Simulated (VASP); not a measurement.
Crystal: CrBr2.

```xyz
3
Lattice="3.7447 -1.8311 0.0000 3.7447 1.8311 0.0000 -0.7268 0.0000 6.4659" Properties=species:S:1:pos:R:3 pbc="T T T"
Br    2.0956    0.0000    4.9579
Br    4.6669    0.0000    1.5080
Cr    0.0000    0.0000    0.0000
```

The cell is a database's computed one.

```yaml
Program: VASP 6.6.1
Task: relaxation of cell and atoms
Functional: PBEsol
Dispersion: D4
Potentials_or_basis: VASP PAW PBE potentials, release 64 (Br, Cr_pv)
Cutoff: 600 eV
k_mesh: 6 × 6 × 3
Occupations: fermi-dirac, width 0.05 eV
Spin: collinear spin, ferromagnetic start
Starting_moments: "[0.0, 0.0, 3.0] μB"
```

At the start: pressure -2.3 GPa; volume 29.56 Å³/atom.

Q: Where does the relaxation end?

A: Over 28 steps the energy falls by 38.0 meV/atom and the volume is 24.70 Å³/atom (-16.4 %); space group C2/m (No. 12, to 0.05 Å); moment 4.00 μB per cell.

The path:
```csv
step,energy change (eV),largest force (eV/Å),pressure (GPa),volume (Å³)
1,0.0000,0.3042,-2.29,88.67
2,-0.0464,0.3256,0.06,83.33
3,-0.0497,0.1871,-0.49,84.26
4,-0.0625,0.2360,-0.09,82.46
5,-0.0743,0.3145,0.65,79.90
6,-0.0659,0.5074,2.59,74.89
7,-0.0767,0.3676,1.18,78.36
8,-0.0837,0.3140,1.00,78.03
9,-0.0977,0.1704,0.55,77.01
10,-0.1003,0.0632,-0.06,74.93
11,-0.1021,0.0583,0.06,75.56
12,-0.1023,0.0712,0.17,75.95
13,-0.1024,0.0664,0.12,75.84
14,-0.1037,0.0605,0.03,75.93
15,-0.1065,0.0460,-0.17,76.20
16,-0.1070,0.0176,-0.61,76.73
17,-0.1076,0.0291,-0.42,76.50
18,-0.1089,0.0787,-0.13,76.05
19,-0.1091,0.1108,0.04,75.80
20,-0.1102,0.0996,0.03,75.59
21,-0.1125,0.0653,0.03,74.97
22,-0.1130,0.0386,0.02,73.72
23,-0.1135,0.0374,0.04,74.28
24,-0.1137,0.0257,-0.17,74.45
25,-0.1137,0.0198,-0.14,74.41
26,-0.1140,0.0130,-0.09,74.24
27,-0.1140,0.0051,0.02,74.02
28,-0.1140,0.0077,-0.05,74.11
```

Final structure:
```
Br Cr
1.0
     3.44089   -1.79061    0.06202
     3.44089    1.79061    0.06202
    -0.55770    0.00000    6.00422
Br Cr
2 1
Cartesian
  1.9817 0.0000 4.5622
  4.3424 0.0000 1.5660
  0.0000 0.0000 0.0000
```

Caveat: the volume moved by over 15 % at a fixed basis, so the end points are rough; the PAW data sets were made with another functional, which shifts forces and pressure a little.

Run time: the PBEsol+D4 cell relaxation behind this (3 atoms in its input) took 22 min on one MPI rank of Intel Xeon 6975P-C (Granite Rapids). Command: `mpirun -np 1 vasp_std > vasp.out`. The host was shared with other jobs, which can slow a run.
